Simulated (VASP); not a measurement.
# LiAuN2 (R3m) in VASP: notebook

The runs below take LiAuN2 through single point, with PBEsol.

All numbers are computed with VASP 6.6.1; they aren't measurements. Logs are shortened: lines on timing, memory, paths and dates and some standing lists are left out, and cuts for length are marked.

## (1) The cell of the first run

The structure is trigonal, space group R3m (No. 160). Conventional cell: a = 2.784 Å, b = 2.784 Å, c = 15.712 Å, α = 90.00°, β = 90.00°, γ = 120.00°. Li (site symmetry 3m) has 6 N at 2.01 to 2.23 Å and 1 Au at 2.72 Å and 6 Li at 2.78 Å within 2.8 Å. Within 2.6 Å of Au (site symmetry 3m) lie 6 N at 1.99 to 2.07 Å. Within 2.6 Å of N (site symmetry 3m) lie 3 Au at 1.99 Å and 3 Li at 2.23 Å. N (site symmetry 3m) has 3 Li at 2.01 Å and 3 Au at 2.07 Å and 7 N at 2.76 to 2.78 Å within 2.8 Å.

## (2) Single point, PBEsol (W replaced by Au, lengths x 0.964, strained)

INCAR reads:

```
PREC = Accurate ; ENCUT = 520
EDIFF = 1E-7 ; ISMEAR = 0
SIGMA = 0.02 ; LREAL = F
LASPH = T ; NELM = 100
ALGO = Normal ; ISIF = 2
LWAVE = F ; LCHARG = F
GGA = PS ; NBANDS = 20
```

KPOINTS reads:

```
Automatic mesh
0
Gamma
  12 12 12
```

POSCAR reads:

```
LiAuN2
1.0
    1.3921385634      0.8037515743      5.2372918394
   -1.3921385634      0.8037515743      5.2372918394
    0.0000000000     -1.6075031487      5.2372918394
Li Au N
1 1 2
Direct
    0.1721766368      0.1721766368      0.1721766368
    0.9989109325      0.9989109325      0.9989109325
    0.4067649019      0.4067649019      0.4067649019
    0.5821465288      0.5821465288      0.5821465288
```

Potentials or basis: VASP PAW PBE potentials, release 64 (Li_sv, Au, N).

On the command line:

```console
$ cat potpaw_PBE.64/Li_sv/POTCAR potpaw_PBE.64/Au/POTCAR potpaw_PBE.64/N/POTCAR > POTCAR
$ mpirun -np 1 vasp_std > vasp.out
```

OUTCAR:

```text
PREC = Accurate
   ENCUT = 520
   EDIFF = 1E-7
   ISMEAR = 0
   LREAL = F
   LASPH = T
   NELM = 100
   ISIF = 2
   GGA = PS

 ion  position               nearest neighbor table
   1  0.172  0.172  0.172-   4 2.01   4 2.01   4 2.01   2 2.72   2 2.98   2 2.98   2 2.98
   2  0.999  0.999  0.999-   3 1.99   3 1.99   3 1.99   4 2.07   4 2.07   4 2.07   1 2.72   1 2.98
                             1 2.98   1 2.98
   3  0.407  0.407  0.407-   2 1.99   2 1.99   2 1.99
   4  0.582  0.582  0.582-   1 2.01   1 2.01   1 2.01   2 2.07   2 2.07   2 2.07

  LATTYP: Found a trigonal (rhomboedric) cell.
 ALAT       =     5.4784388455
 COS(alpha) =     0.8708539025

  Lattice vectors:

 A1 = (   1.3921385634,   0.8037515743,   5.2372918394)
 A2 = (  -1.3921385634,   0.8037515743,   5.2372918394)
 A3 = (   0.0000000000,  -1.6075031487,   5.2372918394)

Analysis of symmetry for initial positions (statically):
=====================================================================
 Subroutine PRICEL returns:
 Original cell was already a primitive cell.

 Routine SETGRP: Setting up the symmetry group for a
 trigonal (rhombohedral) supercell.

 Subroutine GETGRP returns: Found  6 space group operations
 (whereof  6 operations were pure point group operations)
 out of a pool of 12 trial point group operations.

The static configuration has the point symmetry C_3v.

Analysis of symmetry for dynamics (positions and initial velocities):
=====================================================================
 Subroutine PRICEL returns:
 Original cell was already a primitive cell.

 Routine SETGRP: Setting up the symmetry group for a
 trigonal (rhombohedral) supercell.

 Subroutine GETGRP returns: Found  6 space group operations
 (whereof  6 operations were pure point group operations)
 out of a pool of 12 trial point group operations.

The dynamic configuration has the point symmetry C_3v.

 Subroutine INISYM returns: Found  6 space group operations
 (whereof  6 operations are pure point group operations),
 and found     1 'primitive' translations

----------------------------------------------------------------------------------------

                                     Primitive cell

  volume of cell :      35.1611

  direct lattice vectors                    reciprocal lattice vectors
     1.392138563  0.803751574  5.237291839     0.359159651  0.207360921  0.063646125
    -1.392138563  0.803751574  5.237291839    -0.359159651  0.207360921  0.063646125
     0.000000000 -1.607503149  5.237291839     0.000000000 -0.414721842  0.063646125

  length of vectors
     5.478438846  5.478438846  5.478438846     0.419577210  0.419577210  0.419577210

  position of ions in fractional coordinates (direct lattice)
     0.172176637  0.172176637  0.172176637
     0.998910933  0.998910933  0.998910933
     0.406764902  0.406764902  0.406764902
     0.582146529  0.582146529  0.582146529

  ion indices of the primitive-cell ions
   primitive index   ion index
                 1           1
                 2           2
                 3           3
                 4           4

----------------------------------------------------------------------------------------

 KPOINTS: Automatic mesh

Automatic generation of k-mesh.
 Grid dimensions read from file:
 generate k-points for:   12   12   12

 Generating k-lattice:

  Cartesian coordinates                     Fractional coordinates (reciprocal lattice)
     0.029929971  0.017280077  0.005303844     0.083333333 -0.000000000  0.000000000
    -0.029929971  0.017280077  0.005303844    -0.000000000  0.083333333  0.000000000
     0.000000000 -0.034560153  0.005303844     0.000000000  0.000000000  0.083333333

  Length of vectors
     0.034964768  0.034964768  0.034964768

  Shift w.r.t. Gamma in fractional coordinates (k-lattice)
     0.000000000  0.000000000  0.000000000

 Subroutine IBZKPT returns following result:
 ===========================================

 Found    189 irreducible k-points:

 Following reciprocal coordinates:
            Coordinates               Weight
  0.000000  0.000000  0.000000      1.000000
  0.083333  0.000000 -0.000000      6.000000
  0.166667  0.000000 -0.000000      6.000000
  0.250000  0.000000  0.000000      6.000000
  0.333333 -0.000000 -0.000000      6.000000
  0.416667  0.000000  0.000000      6.000000
[... 16 lines left out ...]
  0.500000  0.166667 -0.000000     12.000000
 -0.416667  0.166667  0.000000     12.000000
 [... further k-points ...]
   k-points           NKPTS =    189   k-points in BZ     NKDIM =    189   number of bands    NBANDS=     20
   number of dos      NEDOS =    301   number of ions     NIONS =      4
   total plane-waves  NPLWV =  74088
   dimension x,y,z NGX =    42 NGY =   42 NGZ =   42
   dimension x,y,z NGXF=    84 NGYF=   84 NGZF=   84
   ions per type =               1   1   2
   NGX,Y,Z   is equivalent  to a cutoff of  12.75, 12.75, 12.75 a.u.
   NGXF,Y,Z  is equivalent  to a cutoff of  25.49, 25.49, 25.49 a.u.
 SYSTEM =  unknown system
   PREC   = accura    normal or accurate (medium, high low for compatibility)
   ISTART =      0    job   : 0-new  1-cont  2-samecut
   ICHARG =      2    charge: 1-file 2-atom 10-const
   ISPIN  =      1    spin polarized calculation?
   LNONCOLLINEAR =      F non collinear calculations
   LSORBIT =      F    spin-orbit coupling
   LASPH  =      T    aspherical Exc in radial PAW
   ENCUT  =  520.0 eV  38.22 Ry    6.18 a.u.  10.19 10.19 10.19*2*pi/ulx,y,z
   NELM   =    100;   NELMIN=  2; NELMDL= -5     # of ELM steps
   EDIFF  = 0.1E-06   stopping-criterion for ELM
   LREAL  =      F    real-space projection
   EDIFFG = 0.1E-05   stopping-criterion for IOM
   NSW    =      0    number of steps for IOM
   IBRION =     -1    ionic relax: 0-MD 1-quasi-New 2-CG
   NFREE  =      0    steps in history (QN), initial steepest desc. (CG)
   ISIF   =      2    stress and relaxation
   ISYM   =      2    0-nonsym 1-usesym 2-fastsym
   POTIM  = 0.5000    time-step for ionic-motion
   TEBEG  =    0.0;   TEEND  =   0.0 temperature during run
   PSTRESS=    0.0 pullay stress
   NELECT =      24.0000    total number of electrons
   NUPDOWN=      -1.0000    fix difference up-down
   EMIN   =  10.00;   EMAX   =-10.00  energy-range for DOS
   EFERMI =   0.00;   METHOD = LEGACY
   ISMEAR =     0;   SIGMA  =   0.02  broadening in eV -4-tet -1-fermi 0-gaus
   EFERMI_NEDOS =   21; number of points for ismear=-14 and -15
   IALGO  =     38    algorithm
   IMIX   =      4    mixing-type and parameters
     AMIX     =   0.40;   BMIX     =  1.00
     AMIX_MAG =   1.60;   BMIX_MAG =  1.00
  volume/ion in A,a.u.               =       8.79        59.32
  Fermi-wavevector in a.u.,A,eV,Ry     =   1.441422  2.723893 28.268788  2.077697
  Thomas-Fermi vector in A             =   2.560056
   LORBIT       =      0    0 simple, 1 ext, 2 COOP (PROOUT), +10 PAW based schemes
   GGA     = PS    functional components
   LHFCALC =     F    Hartree Fock is set to
   AEXX    =    0.0000 exact exchange contribution
   IVDW    =     0    specifies the selected vdW correction
   LEPSILON=     F    determine dielectric tensor
   LRPA    =     F    only Hartree local field effects (RPA)
 non-spin polarized calculation
 Gauss-broadening in eV      SIGMA  =   0.02
  energy-cutoff  :      520.00
  volume of cell :       35.16
 maximum number of plane-waves:       963
 NGX is ok and might be reduce to    42
   NGX = 21   NGY = 21   NGZ = 21

 number of electron      23.9999997 magnetization

 Free energy of the ion-electron system (eV)
  ---------------------------------------------------
  ext. energy  EPLUGINS =         0.00000000
  ---------------------------------------------------
  free energy    TOTEN  =       -18.86532464 eV

  energy without entropy =      -18.86532464  energy(sigma->0) =      -18.86532464

 E-fermi :   8.2746     XC(G=0): -12.4895

 val. band max:        8.1938884848   @ k =   0.5000   0.3333   0.3333
 cond. band min:       9.4572328047   @ k =   0.4167   0.4167   0.1667
 fundamental gap:      1.2633443199
 Fermi energy:         8.2745833994

 k-point     1 :       0.0000    0.0000    0.0000
  band No.  band energies     occupation
      1     -35.3893      2.00000
      2      -9.5302      2.00000
      3      -6.4401      2.00000
      4      -1.2991      2.00000
      5       0.0035      2.00000
      6       0.0035      2.00000
[... 12 lines left out ...]
     19      25.1010      0.00000
     20      25.1010      0.00000

 k-point     2 :       0.0833    0.0000   -0.0000
  band No.  band energies     occupation
      1     -35.3863      2.00000
      2      -9.3709      2.00000
      3      -6.4839      2.00000
      4      -1.1469      2.00000
      5      -0.0606      2.00000
      6       0.1307      2.00000
[... 12 lines left out ...]
     19      24.2033      0.00000
     20      24.9766      0.00000

 k-point     3 :       0.1667    0.0000   -0.0000
  band No.  band energies     occupation
      1     -35.3781      2.00000
      2      -8.9222      2.00000
      3      -6.5989      2.00000
      4      -0.7551      2.00000
      5      -0.1304      2.00000
      6       0.4481      2.00000
[... 12 lines left out ...]
     19      23.2003      0.00000
     20      24.6111      0.00000

 k-point     4 :       0.2500    0.0000    0.0000
  band No.  band energies     occupation
      1     -35.3670      2.00000
      2      -8.2910      2.00000
      3      -6.7129      2.00000
      4      -0.5857      2.00000
      5       0.2670      2.00000
      6       0.7158      2.00000
[... 429 lines left out ...]
 k-point    23 :       0.5000    0.1667   -0.0000
  band No.  band energies     occupation
      1     -35.3446      2.00000
      2      -7.3433      2.00000
      3      -6.2402      2.00000
      4      -0.9389      2.00000
      5       0.1646      2.00000
      6       1.1616      2.00000
[... 12 lines left out ...]
     19      22.8962      0.00000
     20      23.3836      0.00000

 k-point    24 :      -0.4167    0.1667    0.0000
  band No.  band energies     occupation
      1     -35.3420      2.00000
      2      -7.3496      2.00000
      3      -6.0021      2.00000
      4      -1.1702      2.00000
      5       0.2944      2.00000
      6       0.9298      2.00000
[... 12 lines left out ...]
     19      22.7176      0.00000
     20      23.2733      0.00000

 [... further k-points ...]

------------------------ aborting loop because EDIFF is reached ----------------------------------------

  FORCE on cell =-STRESS in cart. coord.  units (eV):
  Direction    XX          YY          ZZ          XY          YZ          ZX
  --------------------------------------------------------------------------------------
  -------------------------------------------------------------------------------------
  Total       13.2413274     13.2413274      5.0447185      0.0000000     -0.0000000      0.0000000
  in kB      603.3645386    603.3645386    229.8715335      0.0000000     -0.0000000      0.0000000
  external PRESSURE =     478.8668702 kB  Pullay stress =       0.0000000 kB

 VOLUME and BASIS-vectors are now :
 -----------------------------------------------------------------------------
  energy-cutoff  :      520.00
  volume of cell :       35.16
      direct lattice vectors                 reciprocal lattice vectors
     1.392138563  0.803751574  5.237291839     0.359159651  0.207360921  0.063646125
    -1.392138563  0.803751574  5.237291839    -0.359159651  0.207360921  0.063646125
     0.000000000 -1.607503149  5.237291839     0.000000000 -0.414721842  0.063646125

 POSITION                                       TOTAL-FORCE (eV/Angst)
 -----------------------------------------------------------------------------------
      0.00000     -0.00000      2.70522         0.000000      0.000000     -0.547942
      0.00000     -0.00000     15.69476         0.000000      0.000000     -2.398079
      0.00000     -0.00000      6.39104         0.000000     -0.000000      1.814354
      0.00000     -0.00000      9.14661         0.000000     -0.000000      1.131668
 -----------------------------------------------------------------------------------
    total drift:                                0.000000      0.000000     -0.000282

  FREE ENERGIE OF THE ION-ELECTRON SYSTEM (eV)
  ---------------------------------------------------
  free  energy   TOTEN  =       -18.8653246355 eV

  energy  without entropy=      -18.8653246354  energy(sigma->0) =      -18.86532464
```

It took 5 min on 1 thread of AMD EPYC 9R45 (Zen 5), shared host; peak memory 0.32 GiB.

What came out:

| Property | Result |
| --- | --- |
| Free energy | -18.8653 eV |
| Largest force | 2.398 eV/Å |
| Band gap on the k mesh | 1.26 eV (least direct gap 1.58 eV) |

Forces on the atoms (eV/Å):
```
Li   0.000  0.000 -0.548
Au   0.000  0.000 -2.398
N    0.000  0.000  1.814
N    0.000  0.000  1.132
```

Levels at points of the mesh, in eV from the valence-band top:
```tsv
k point	band 8	band 9	band 10	band 11	band 12	band 13	band 14	band 15	band 16	band 17
(0.00, 0.00, 0.00)	-5.47	-3.15	-1.42	-0.31	-0.31	3.17	3.17	6.18	8.93	11.98
(0.50, 0.00, 0.00)	-3.81	-3.77	-3.33	-1.89	-1.54	2.65	3.42	6.66	8.36	10.85
(0.50, 0.50, 0.00)	-4.72	-3.77	-1.94	-1.81	-1.79	2.60	3.10	7.02	8.83	10.35
(0.50, 0.50, 0.50)	-5.47	-3.47	-1.49	-0.12	-0.12	2.91	2.91	7.09	8.75	10.40
```

Caveat: the cell differs from its parent crystal (W replaced by Au, lengths x 0.964, strained); the cutoff is under 1.25 times the usual one of these potentials, so pressure, stress and relaxed cells hold a basis-set (Pulay) error; the PAW data sets were made with another functional, which shifts forces and pressure a little; spin-orbit coupling is left out, which moves the levels of the heavy elements.

## (3) Single point, PBEsol (W replaced by Au, lengths x 0.964, strained)

INCAR reads:

```
PREC = Accurate
ENCUT = 520
EDIFF = 1E-6
ISMEAR = 0
SIGMA = 0.1
LREAL = F
LASPH = T
NELM = 100
ALGO = Normal
ISIF = 2
LWAVE = F
LCHARG = F
GGA = PS
NBANDS = 20
```

KPOINTS reads:

```
Automatic mesh
0
Gamma
  9 9 9
```

POSCAR is that of step 2.

Potentials or basis: VASP PAW PBE potentials, release 64 (Li_sv, Au, N).

On the command line:

```console
$ cat potpaw_PBE.64/Li_sv/POTCAR potpaw_PBE.64/Au/POTCAR potpaw_PBE.64/N/POTCAR > POTCAR
$ mpirun -np 1 vasp_std > vasp.out
```

It took 2.2 min on 1 thread of AMD EPYC 9R45 (Zen 5), shared host; peak memory 0.26 GiB.

The run converged. Its results:

```yaml
Free_energy: -18.8643 eV
Largest_force: 2.397 eV/Å
Band_gap_on_the_k_mesh: 1.33 eV (least direct gap 1.51 eV)
```

Forces in eV/Å, atoms in the order of the input:
```
Li   0.000  0.000 -0.546
Au   0.000  0.000 -2.397
N    0.000  0.000  1.813
N    0.000  0.000  1.130
```

Levels at points of the mesh, in eV from the valence-band top:
| k point | band 10 | band 11 | band 12 | band 13 | band 14 | band 15 |
| --- | --- | --- | --- | --- | --- | --- |
| (0.00, 0.00, 0.00) | -1.38 | -0.27 | -0.27 | 3.21 | 3.21 | 6.22 |

Caveat: the cell differs from its parent crystal (W replaced by Au, lengths x 0.964, strained); the cutoff is under 1.25 times the usual one of these potentials, so pressure, stress and relaxed cells hold a basis-set (Pulay) error; the PAW data sets were made with another functional, which shifts forces and pressure a little; spin-orbit coupling is left out, which moves the levels of the heavy elements.
